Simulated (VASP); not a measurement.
# Cr3As (I4/mmm) in VASP: convergence with k mesh

Aim: find how far k mesh must go before the results for Cr3As settle, at PBEsol. This setting moves, with any that are tied to it; all else stays.

Everything below comes from runs of VASP 6.6.1. Logs are shortened: lines on timing, memory, paths and dates and some standing lists are left out, and cuts for length are marked.

## Step 1: The structure

The structure is tetragonal, space group I4/mmm (No. 139). The conventional cell has a = 3.471 Å, b = 3.471 Å, c = 8.181 Å, α = 90.00°, β = 90.00°, γ = 90.00°. As (site symmetry 4/mmm) has 12 Cr at 2.45 to 2.68 Å as nearest neighbours. Cr (site symmetry 4/mmm) is surrounded by 4 As at 2.45 Å and 8 Cr at 2.68 Å. Cr (site symmetry -4m2) has 8 Cr at 2.45 to 2.68 Å and 4 As at 2.68 Å as nearest neighbours.

The cell comes from a database or a generator and needn't be the stable form of this composition.

## Step 2: With k mesh 3 × 3 × 3

File INCAR:

```
SYSTEM = Cr3As
PREC = Accurate
ENCUT = 520
EDIFF = 1E-6
ISMEAR = 1
SIGMA = 0.1
LREAL = .False.
LASPH = .True.
NELM = 150
ALGO = Normal
ISIF = 2
LWAVE = .False.
LCHARG = .False.
ISPIN = 2
MAGMOM = 0 3 3 3
LORBIT = 11
LMAXMIX = 4
GGA = PS
NBANDS = 32
```

File KPOINTS:

```
regular mesh
0
Gamma
  3 3 3
  0 0 0
```

File POSCAR:

```
Cr3As
1.0
   -1.7357210000      1.7357210000      4.0906500000
    1.7357210000     -1.7357210000      4.0906500000
    1.7357210000      1.7357210000     -4.0906500000
As Cr
1 3
Direct
    0.0000000000      0.0000000000      0.0000000000
    0.5000000000      0.5000000000      0.0000000000
    0.2500000000      0.7500000000      0.5000000000
    0.7500000000      0.2500000000      0.5000000000
```

Potentials or basis: VASP PAW PBE potentials, release 64 (As, Cr_pv).

Started as:

```sh
cat potpaw_PBE.64/As/POTCAR potpaw_PBE.64/Cr_pv/POTCAR > POTCAR
mpirun -np 1 vasp_std > vasp.out
```

OUTCAR:

```text
SYSTEM = Cr3As
   PREC = Accurate
   ENCUT = 520
   EDIFF = 1E-6
   ISMEAR = 1
   LREAL = .False.
   LASPH = .True.
   NELM = 150
   ISIF = 2
   ISPIN = 2
   LORBIT = 11
   GGA = PS

 Found      6 irreducible k-points:

 Following reciprocal coordinates:
            Coordinates               Weight
  0.000000  0.000000  0.000000      1.000000
  0.333333  0.000000 -0.000000      8.000000
  0.333333  0.333333  0.000000      8.000000
 -0.333333  0.333333  0.000000      4.000000
 -0.333333  0.333333  0.333333      4.000000
 -0.333333 -0.333333  0.333333      2.000000
   k-points           NKPTS =      6   k-points in BZ     NKDIM =      6   number of bands    NBANDS=     32
   number of dos      NEDOS =    301   number of ions     NIONS =      4
   total plane-waves  NPLWV =  46656
   dimension x,y,z NGX =    36 NGY =   36 NGZ =   36
   dimension x,y,z NGXF=    72 NGYF=   72 NGZF=   72
   ions per type =               1   3
   NGX,Y,Z   is equivalent  to a cutoff of  12.55, 12.55, 12.55 a.u.
   NGXF,Y,Z  is equivalent  to a cutoff of  25.09, 25.09, 25.09 a.u.
 SYSTEM =  Cr3As
   PREC   = accura    normal or accurate (medium, high low for compatibility)
   ISTART =      0    job   : 0-new  1-cont  2-samecut
   ICHARG =      2    charge: 1-file 2-atom 10-const
   ISPIN  =      2    spin polarized calculation?
   LNONCOLLINEAR =      F non collinear calculations
   LSORBIT =      F    spin-orbit coupling
   LASPH  =      T    aspherical Exc in radial PAW
   ENCUT  =  520.0 eV  38.22 Ry    6.18 a.u.   8.87  8.87  8.87*2*pi/ulx,y,z
   NELM   =    150;   NELMIN=  2; NELMDL= -5     # of ELM steps
   EDIFF  = 0.1E-05   stopping-criterion for ELM
[... 268 lines left out ...]
 spin component 2

 k-point     1 :       0.0000    0.0000    0.0000
  band No.  band energies     occupation
      1     -32.6454      1.00000
      2     -32.6454      1.00000
      3     -32.4506      1.00000
      4     -32.2310      1.00000
      5     -32.0713      1.00000
      6     -32.0713      1.00000
[... 199 lines left out ...]
     31      17.9559      0.00000
     32      18.2716      0.00000

------------------------ aborting loop because EDIFF is reached ----------------------------------------

  FORCE on cell =-STRESS in cart. coord.  units (eV):
  Direction    XX          YY          ZZ          XY          YZ          ZX
  --------------------------------------------------------------------------------------
  -------------------------------------------------------------------------------------
  Total       -3.0728718     -3.0728718     -3.1221998      0.0000000     -0.0000000      0.0000000
  in kB      -99.8717978    -99.8717978   -101.4750160      0.0000000     -0.0000000      0.0000000
  external PRESSURE =    -100.4062039 kB  Pullay stress =       0.0000000 kB

 VOLUME and BASIS-vectors are now :
 -----------------------------------------------------------------------------
  energy-cutoff  :      520.00
  volume of cell :       49.30
      direct lattice vectors                 reciprocal lattice vectors
    -1.735721000  1.735721000  4.090650000     0.000000000  0.288064729  0.122229963
     1.735721000 -1.735721000  4.090650000     0.288064729  0.000000000  0.122229963
     1.735721000  1.735721000 -4.090650000     0.288064729  0.288064729  0.000000000

 POSITION                                       TOTAL-FORCE (eV/Angst)
 -----------------------------------------------------------------------------------
      0.00000      0.00000      0.00000         0.000000      0.000000      0.000000
      0.00000      0.00000      4.09065         0.000000      0.000000      0.000000
      1.73572     -0.00000      2.04533        -0.000000     -0.000000      0.000000
     -0.00000      1.73572      2.04533         0.000000      0.000000     -0.000000
 -----------------------------------------------------------------------------------
    total drift:                               -0.000000      0.000000     -0.000000

  FREE ENERGIE OF THE ION-ELECTRON SYSTEM (eV)
  ---------------------------------------------------
  free  energy   TOTEN  =       -35.6186731070 eV

  energy  without entropy=      -35.6213603163  energy(sigma->0) =      -35.61956884

 total charge

# of ion       s       p       d       tot
------------------------------------------
    1        1.166   1.588   0.132   2.886
    2        0.325   6.342   4.359  11.026
    3        0.355   6.317   4.298  10.970
    4        0.355   6.317   4.298  10.970
--------------------------------------------------
tot          2.202  20.564  13.086  35.852

 magnetization (x)

# of ion       s       p       d       tot
------------------------------------------
    1       -0.008  -0.009  -0.000  -0.017
    2        0.007   0.013   0.869   0.889
    3       -0.004  -0.005  -0.071  -0.080
    4       -0.004  -0.005  -0.071  -0.080
--------------------------------------------------
tot         -0.010  -0.007   0.728   0.711
```

OSZICAR:

```text
N       E                     dE             d eps       ncg     rms          rms(c)
DAV:   1     0.470388308857E+03    0.47039E+03   -0.22782E+04   768   0.153E+03
DAV:   2    -0.148384371067E+02   -0.48523E+03   -0.46675E+03   776   0.461E+02
DAV:   3    -0.365827107842E+02   -0.21744E+02   -0.21129E+02   880   0.111E+02
DAV:   4    -0.369270898841E+02   -0.34438E+00   -0.34407E+00   824   0.136E+01
DAV:   5    -0.369378940518E+02   -0.10804E-01   -0.10802E-01  1056   0.224E+00    0.278E+01
DAV:   6    -0.354632653387E+02    0.14746E+01   -0.20727E+01   816   0.421E+01    0.997E+00
DAV:   7    -0.392311634504E+02   -0.37679E+01   -0.23729E+01   856   0.400E+01    0.228E+01
DAV:   8    -0.356122761326E+02    0.36189E+01   -0.85926E+00   904   0.198E+01    0.453E+00
DAV:   9    -0.356302550705E+02   -0.17979E-01   -0.23519E-01   792   0.367E+00    0.158E+00
DAV:  10    -0.356164355218E+02    0.13820E-01   -0.42333E-02   968   0.173E+00    0.844E-01
DAV:  11    -0.356161884932E+02    0.24703E-03   -0.12061E-02   848   0.698E-01    0.491E-01
DAV:  12    -0.356175478106E+02   -0.13593E-02   -0.34976E-03  1056   0.410E-01    0.279E-01
DAV:  13    -0.356183354426E+02   -0.78763E-03   -0.24708E-03   952   0.353E-01    0.155E-01
DAV:  14    -0.356186417097E+02   -0.30627E-03   -0.12847E-03  1128   0.234E-01    0.533E-02
DAV:  15    -0.356186716647E+02   -0.29955E-04   -0.17142E-04   888   0.780E-02    0.260E-02
DAV:  16    -0.356186729251E+02   -0.12604E-05   -0.16646E-05  1000   0.235E-02    0.129E-02
DAV:  17    -0.356186731070E+02   -0.18189E-06   -0.21197E-06   632   0.104E-02
   1 F= -.35618673E+02 E0= -.35619569E+02  d E =0.268721E-02  mag=     0.7277
```

Wall time 40 s (1 thread of Intel Xeon Platinum 8259CL at 2.50GHz (Skylake/Cascade Lake), shared host); peak memory 0.23 GiB.

What came out:

- Free energy: -35.6187 eV
- Pressure: -10.0 GPa
- Band gap on the k mesh: none (metal or under the smearing width)
- Net moment: 0.73 μB per cell
- Site moments: As -0.02; Cr +0.89, -0.08 μB
- Valence electrons inside the program's atomic spheres: As 2.89; Cr 11.03, 10.97

## Step 3: With k mesh 4 × 4 × 4

INCAR is that of step 2.

File KPOINTS:

```
regular mesh
0
Gamma
  4 4 4
  0 0 0
```

POSCAR is that of step 2.

Potentials or basis: VASP PAW PBE potentials, release 64 (As, Cr_pv).

Started as:

```sh
cat potpaw_PBE.64/As/POTCAR potpaw_PBE.64/Cr_pv/POTCAR > POTCAR
mpirun -np 1 vasp_std > vasp.out
```

Run time: 69 s. Hardware: 1 thread of Intel Xeon Platinum 8259CL at 2.50GHz (Skylake/Cascade Lake), shared host; peak memory 0.24 GiB.

What came out:

- Free energy: -35.5220 eV
- Pressure: -9.0 GPa
- Band gap on the k mesh: none (metal or under the smearing width)
- Net moment: 0.61 μB per cell
- Site moments: As -0.02; Cr +0.95, -0.17 μB
- Valence electrons inside the program's atomic spheres: As 2.88; Cr 11.03, 10.97

## Step 4: With k mesh 5 × 5 × 5

INCAR is that of step 3.

File KPOINTS:

```
regular mesh
0
Gamma
  5 5 5
  0 0 0
```

POSCAR is that of step 3.

Started as:

```sh
cat potpaw_PBE.64/As/POTCAR potpaw_PBE.64/Cr_pv/POTCAR > POTCAR
mpirun -np 1 vasp_std > vasp.out
```

It took 87 s on 1 thread of Intel Xeon Platinum 8259CL at 2.50GHz (Skylake/Cascade Lake), shared host; peak memory 0.25 GiB.

Results:

```
Free energy                                           : -35.5035 eV
Pressure                                              : -9.0 GPa
Band gap on the k mesh                                : none (metal or under the smearing width)
Net moment                                            : 0.68 μB per cell
Site moments                                          : As -0.02; Cr +0.97, -0.15 μB
Valence electrons inside the program's atomic spheres : As 2.88; Cr 11.02, 10.97
```

## Step 5: With k mesh 6 × 6 × 6

INCAR is that of step 4.

File KPOINTS:

```
regular mesh
0
Gamma
  6 6 6
  0 0 0
```

POSCAR is that of step 4.

Started as:

```sh
cat potpaw_PBE.64/As/POTCAR potpaw_PBE.64/Cr_pv/POTCAR > POTCAR
mpirun -np 1 vasp_std > vasp.out
```

Run time: 2.5 min. Hardware: 1 thread of Intel Xeon Platinum 8259CL at 2.50GHz (Skylake/Cascade Lake), shared host; peak memory 0.28 GiB.

Results:

| Quantity | Value |
| --- | --- |
| Free energy | -35.4830 eV |
| Pressure | -8.8 GPa |
| Band gap on the k mesh | none (metal or under the smearing width) |
| Net moment | 0.70 μB per cell |
| Site moments | As -0.02; Cr +1.02, -0.16 μB |
| Valence electrons inside the program's atomic spheres | As 2.88; Cr 11.02, 10.97 |

## Step 6: With k mesh 8 × 8 × 8

INCAR is that of step 5.

File KPOINTS:

```
regular mesh
0
Gamma
  8 8 8
  0 0 0
```

POSCAR is that of step 5.

Potentials or basis: VASP PAW PBE potentials, release 64 (As, Cr_pv).

Started as:

```sh
cat potpaw_PBE.64/As/POTCAR potpaw_PBE.64/Cr_pv/POTCAR > POTCAR
mpirun -np 1 vasp_std > vasp.out
```

Run time: 4.3 min. Hardware: 1 thread of Intel Xeon Platinum 8259CL at 2.50GHz (Skylake/Cascade Lake), shared host; peak memory 0.32 GiB.

Results:

- Free energy: -35.4926 eV
- Pressure: -8.5 GPa
- Band gap on the k mesh: none (metal or under the smearing width)
- Net moment: 0.89 μB per cell
- Site moments: As -0.02; Cr +1.14, -0.13 μB
- Valence electrons inside the program's atomic spheres: As 2.88; Cr 11.02, 10.97

## Step 7: With k mesh 10 × 10 × 10

INCAR is that of step 6.

File KPOINTS:

```
regular mesh
0
Gamma
  10 10 10
  0 0 0
```

POSCAR is that of step 6.

Started as:

```sh
cat potpaw_PBE.64/As/POTCAR potpaw_PBE.64/Cr_pv/POTCAR > POTCAR
mpirun -np 1 vasp_std > vasp.out
```

Run time: 7.4 min. Hardware: 1 thread of Intel Xeon Platinum 8259CL at 2.50GHz (Skylake/Cascade Lake), shared host; peak memory 0.4 GiB.

Results:

| Quantity | Value |
| --- | --- |
| Free energy | -35.4945 eV |
| Pressure | -8.6 GPa |
| Band gap on the k mesh | none (metal or under the smearing width) |
| Net moment | 0.85 μB per cell |
| Site moments | As -0.02; Cr +1.09, -0.13 μB |
| Valence electrons inside the program's atomic spheres | As 2.88; Cr 11.02, 10.97 |

## Step 8: With k mesh 12 × 12 × 12

INCAR is that of step 7.

File KPOINTS:

```
regular mesh
0
Gamma
  12 12 12
  0 0 0
```

POSCAR is that of step 7.

Started as:

```sh
cat potpaw_PBE.64/As/POTCAR potpaw_PBE.64/Cr_pv/POTCAR > POTCAR
mpirun -np 1 vasp_std > vasp.out
```

Wall time 11 min (1 thread of Intel Xeon Platinum 8259CL at 2.50GHz (Skylake/Cascade Lake), shared host); peak memory 0.51 GiB.

What came out:

```yaml
Free_energy: -35.4929 eV
Pressure: -8.6 GPa
Band_gap_on_the_k_mesh: none (metal or under the smearing width)
Net_moment: 0.84 μB per cell
Site_moments: As -0.02; Cr +1.10, -0.14 μB
Valence_electrons_inside_the_program's_atomic_spheres: As 2.88; Cr 11.03, 10.97
```

## Step 9: With k mesh 15 × 15 × 15

INCAR is that of step 8.

File KPOINTS:

```
regular mesh
0
Gamma
  15 15 15
  0 0 0
```

POSCAR is that of step 8.

Potentials or basis: VASP PAW PBE potentials, release 64 (As, Cr_pv).

Started as:

```sh
cat potpaw_PBE.64/As/POTCAR potpaw_PBE.64/Cr_pv/POTCAR > POTCAR
mpirun -np 1 vasp_std > vasp.out
```

Run time: 19 min. Hardware: 1 thread of Intel Xeon Platinum 8259CL at 2.50GHz (Skylake/Cascade Lake), shared host; peak memory 0.72 GiB.

It converged, with:

* Free energy: -35.4923 eV
* Pressure: -8.6 GPa
* Band gap on the k mesh: none (metal or under the smearing width)
* Net moment: 0.84 μB per cell
* Site moments: As -0.02; Cr +1.12, -0.14 μB
* Valence electrons inside the program's atomic spheres: As 2.88; Cr 11.03, 10.97

## Step 10: The series at a glance

```csv
k mesh,"energy less the tightest run, at zero smearing (meV/atom)",pressure (GPa),largest site moment (μB),SCF cycles,CPU time (s),peak memory (GiB)
3 × 3 × 3,-31.82,-10.04,0.89,17,40,0.23
4 × 4 × 4,-7.78,-9.04,0.95,18,69,0.24
5 × 5 × 5,-3.13,-9.05,0.97,17,87,0.25
6 × 6 × 6,2.55,-8.76,1.02,19,150,0.28
8 × 8 × 8,-0.25,-8.51,1.14,18,260,0.32
10 × 10 × 10,-0.64,-8.65,1.09,18,440,0.4
12 × 12 × 12,-0.11,-8.59,1.10,18,690,0.51
15 × 15 × 15,0.00,-8.55,1.12,18,1200,0.72
```

Against the tightest run, the energy stays within 1 meV/atom from 8 × 8 × 8 on; the pressure stays within 0.1 GPa from 8 × 8 × 8 on; the largest site moment stays within 0.02 μB from 12 × 12 × 12 on. Meshes of other sizes hit other points, so gaps and Fermi surfaces needn't settle smoothly. The tightest run that finished is the yardstick and may itself not be fully converged.

Caveats: the PAW data sets were made with another functional, which shifts forces and pressure a little.
